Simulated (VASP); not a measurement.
# Si (Fddd) in VASP: notebook, part 2 of 2

VASP 6.6.1. Earlier steps stand in the parts before.

## (6) Single point, PBE

INCAR

```
PREC = Accurate
ENCUT = 520
EDIFF = 1E-7
ISMEAR = 0
SIGMA = 0.05
LREAL = False
LASPH = True
NELM = 100
ALGO = Normal
ISIF = 2
LWAVE = False
LCHARG = False
GGA = PE
NBANDS = 11
```

KPOINTS

```
Automatic mesh
0
Gamma
  8 8 8
```

POSCAR

```
Si
1.0
    0.0000000000      2.8887182852      2.8784624807
    2.4374628845      0.0000000000      2.8784624807
    2.4374628845      2.8887182852      0.0000000000
Si
2
Direct
    0.5000000000      0.5000000000      0.5000000000
    0.7500000000      0.7500000000      0.7500000000
```

Potentials or basis: VASP PAW PBE potentials, release 64 (Si).

On the command line:

```bash
> cat potpaw_PBE.64/Si/POTCAR > POTCAR
> mpirun -np 1 vasp_std > vasp.out
```

OUTCAR:

```text
PREC = Accurate
   ENCUT = 520
   EDIFF = 1E-7
   ISMEAR = 0
   LREAL = False
   LASPH = True
   NELM = 100
   ISIF = 2
   GGA = PE

 ion  position               nearest neighbor table
   1  0.500  0.500  0.500-   2 2.38   2 2.38   2 2.38   2 2.38
   2  0.750  0.750  0.750-   1 2.38   1 2.38   1 2.38   1 2.38

  LATTYP: Found a face centered orthorhombic cell.
 ALAT       =     4.8749257690
 B/A-ratio  =     1.1809256662
 C/A-ratio  =     1.1851332398

  Lattice vectors:

 A1 = (   0.0000000000,   2.8887182852,  -2.8784624807)
 A2 = (   2.4374628845,   2.8887182852,   0.0000000000)
 A3 = (   2.4374628845,   0.0000000000,  -2.8784624807)

Analysis of symmetry for initial positions (statically):
=====================================================================
 Subroutine PRICEL returns:
 Original cell was already a primitive cell.

 Routine SETGRP: Setting up the symmetry group for a
 face centered orthorhombic supercell.

 Subroutine GETGRP returns: Found  8 space group operations
 (whereof  4 operations were pure point group operations)
 out of a pool of  8 trial point group operations.

The static configuration has the point symmetry D_2 .
 The point group associated with its full space group is D_2h.

Analysis of symmetry for dynamics (positions and initial velocities):
=====================================================================
 Subroutine PRICEL returns:
 Original cell was already a primitive cell.

 Routine SETGRP: Setting up the symmetry group for a
 face centered orthorhombic supercell.

 Subroutine GETGRP returns: Found  8 space group operations
 (whereof  4 operations were pure point group operations)
 out of a pool of  8 trial point group operations.

The dynamic configuration has the point symmetry D_2 .
 The point group associated with its full space group is D_2h.

 Subroutine INISYM returns: Found  8 space group operations
 (whereof  4 operations are pure point group operations),
 and found     1 'primitive' translations

[... 120 lines left out ...]
   LHFCALC =     F    Hartree Fock is set to
   AEXX    =    0.0000 exact exchange contribution
   IVDW    =     0    specifies the selected vdW correction
   LEPSILON=     F    determine dielectric tensor
   LRPA    =     F    only Hartree local field effects (RPA)
 non-spin polarized calculation
 Gauss-broadening in eV      SIGMA  =   0.05
  energy-cutoff  :      520.00
  volume of cell :       40.54
 maximum number of plane-waves:      1109
   NGX = 15   NGY = 15   NGZ = 15

 number of electron       8.0000001 magnetization

 Free energy of the ion-electron system (eV)
  ---------------------------------------------------
  ext. energy  EPLUGINS =         0.00000000
  ---------------------------------------------------
  free energy    TOTEN  =       -10.66696999 eV

  energy without entropy =      -10.66654328  energy(sigma->0) =      -10.66675663

 E-fermi :   5.7985     XC(G=0):  -9.4048

 val. band max:        5.7872251133   @ k =  -0.1250   0.3750   0.3750
 cond. band min:       5.9057113302   @ k =   0.1250  -0.0000  -0.0000
 fundamental gap:      0.1184862169
 Fermi energy:         5.7984595134

 k-point     1 :       0.0000    0.0000    0.0000
  band No.  band energies     occupation
      1      -6.1448      2.00000
      2       5.3969      2.00000
      3       5.4325      2.00000
      4       6.3988      0.00000
      5       7.9955      0.00000
      6       8.6372      0.00000
      7       8.6484      0.00000
      8       8.6781      0.00000
      9      12.0441      0.00000
     10      13.6451      0.00000
     11      14.3262      0.00000
[... 309 lines left out ...]
 k-point    24 :       0.3750    0.0000    0.1250
  band No.  band energies     occupation
      1      -4.6562      2.00000
      2       0.5446      2.00000
      3       3.4722      2.00000
      4       4.6634      2.00000
      5       7.9355      0.00000
      6       8.8159      0.00000
      7      10.7073      0.00000
      8      11.7184      0.00000
      9      13.9138      0.00000
     10      15.1952      0.00000
     11      16.0283      0.00000

 [... further k-points ...]

------------------------ aborting loop because EDIFF is reached ----------------------------------------

  FORCE on cell =-STRESS in cart. coord.  units (eV):
  Direction    XX          YY          ZZ          XY          YZ          ZX
  --------------------------------------------------------------------------------------
  -------------------------------------------------------------------------------------
  Total        1.6389241     -1.0513254     -0.9223621      0.0000000      0.0000000      0.0000000
  in kB       64.7792127    -41.5541069    -36.4567767      0.0000000      0.0000000      0.0000000
  external PRESSURE =      -4.4105570 kB  Pullay stress =       0.0000000 kB

 VOLUME and BASIS-vectors are now :
 -----------------------------------------------------------------------------
  energy-cutoff  :      520.00
  volume of cell :       40.54
      direct lattice vectors                 reciprocal lattice vectors
     0.000000000  2.888718285  2.878462481    -0.205131329  0.173087145  0.173703845
     2.437462884  0.000000000  2.878462481     0.205131329 -0.173087145  0.173703845
     2.437462884  2.888718285  0.000000000     0.205131329  0.173087145 -0.173703845

 POSITION                                       TOTAL-FORCE (eV/Angst)
 -----------------------------------------------------------------------------------
      2.43746      2.88872      2.87846         0.000000      0.000000      0.000000
      3.65619      4.33308      4.31769        -0.000000     -0.000000     -0.000000
 -----------------------------------------------------------------------------------
    total drift:                               -0.000000     -0.000000     -0.000000

  FREE ENERGIE OF THE ION-ELECTRON SYSTEM (eV)
  ---------------------------------------------------
  free  energy   TOTEN  =       -10.6669699854 eV

  energy  without entropy=      -10.6665432774  energy(sigma->0) =      -10.66675663
```

OSZICAR:

```text
N       E                     dE             d eps       ncg     rms          rms(c)
DAV:   1     0.837068564334E+01    0.83707E+01   -0.33436E+03  2106   0.593E+02
DAV:   2    -0.102565966535E+02   -0.18627E+02   -0.17846E+02  2765   0.862E+01
DAV:   3    -0.108240168050E+02   -0.56742E+00   -0.56306E+00  2729   0.131E+01
DAV:   4    -0.108281944905E+02   -0.41777E-02   -0.41771E-02  2488   0.141E+00
DAV:   5    -0.108282370458E+02   -0.42555E-04   -0.42555E-04  2731   0.134E-01    0.468E+00
DAV:   6    -0.107155316146E+02    0.11271E+00   -0.64197E-02  2366   0.103E+00    0.282E+00
DAV:   7    -0.106659832629E+02    0.49548E-01   -0.11449E-01  2370   0.148E+00    0.182E-01
DAV:   8    -0.106668123157E+02   -0.82905E-03   -0.49501E-03  2398   0.389E-01    0.814E-02
DAV:   9    -0.106669556594E+02   -0.14334E-03   -0.17106E-04  2593   0.771E-02    0.515E-02
DAV:  10    -0.106669689676E+02   -0.13308E-04   -0.10068E-05  2594   0.196E-02    0.393E-03
DAV:  11    -0.106669699633E+02   -0.99573E-06   -0.15046E-06  2553   0.661E-03    0.297E-03
DAV:  12    -0.106669699854E+02   -0.22113E-07   -0.26630E-07  2514   0.326E-03
   1 F= -.10666970E+02 E0= -.10666757E+02  d E =-.426708E-03
```

Run time: 66 s. Hardware: 1 thread of AMD EPYC 7R43 (Zen 3), shared host; peak memory 0.13 GiB.

Results:

```
Free energy            : -10.6670 eV
Pressure               : -0.4 GPa
Band gap on the k mesh : zero (band 4 reaches 6.40 eV, above the bottom of band 5 at 5.37 eV)
```

Levels at points of the mesh, in eV from the Fermi level:
```csv
k point,band 2,band 3,band 4,band 5,band 6,band 7
"(0.00, 0.00, 0.00)",-0.40,-0.37,0.60,2.20,2.84,2.85
"(0.50, 0.00, 0.00)",-6.97,-1.93,-0.61,0.81,2.68,4.59
"(0.50, 0.50, 0.00)",-8.13,-2.38,-2.38,1.17,1.17,8.31
"(0.50, 0.00, 0.50)",-8.15,-2.36,-2.36,1.19,1.19,8.35
"(0.00, 0.50, 0.50)",-7.20,-3.65,-3.65,-0.13,-0.13,9.68
```

Caveat: the cell differs from its parent crystal (strain +e along x and -e along y -0.0825, strain +e along z and -e/2 along x and y +0.0525).

## (7) The runs side by side

```tsv
cell	gap on the mesh (eV)	pressure (GPa)
a = 3.976, b = 3.641, c = 4.016 Å, angles 62.3, 54.2, 63.5°, 2 atoms	none	-0.1
a = 4.025, b = 3.821, c = 3.772 Å, angles 64.0, 58.6, 57.4°, 2 atoms	none	-0.2
a = 3.991, b = 3.782, c = 3.840 Å, angles 63.2, 57.7, 59.1°, 2 atoms	none	-0.1
a = 3.989, b = 3.657, c = 3.982 Å, angles 62.8, 54.6, 62.6°, 2 atoms	none	-0.1
a = 4.078, b = 3.772, c = 3.780 Å, angles 65.4, 57.2, 57.4°, 2 atoms	none	-0.4
```

Alike in all rows: task single point; level PBE; potentials or basis VASP PAW PBE potentials, release 64 (Si); no spin polarisation; k mesh 8 × 8 × 8; cutoff (eV) 520; smearing gaussian 0.05 eV.

Total energies depend on the potentials used, so only differences within one code and one set of settings carry meaning.
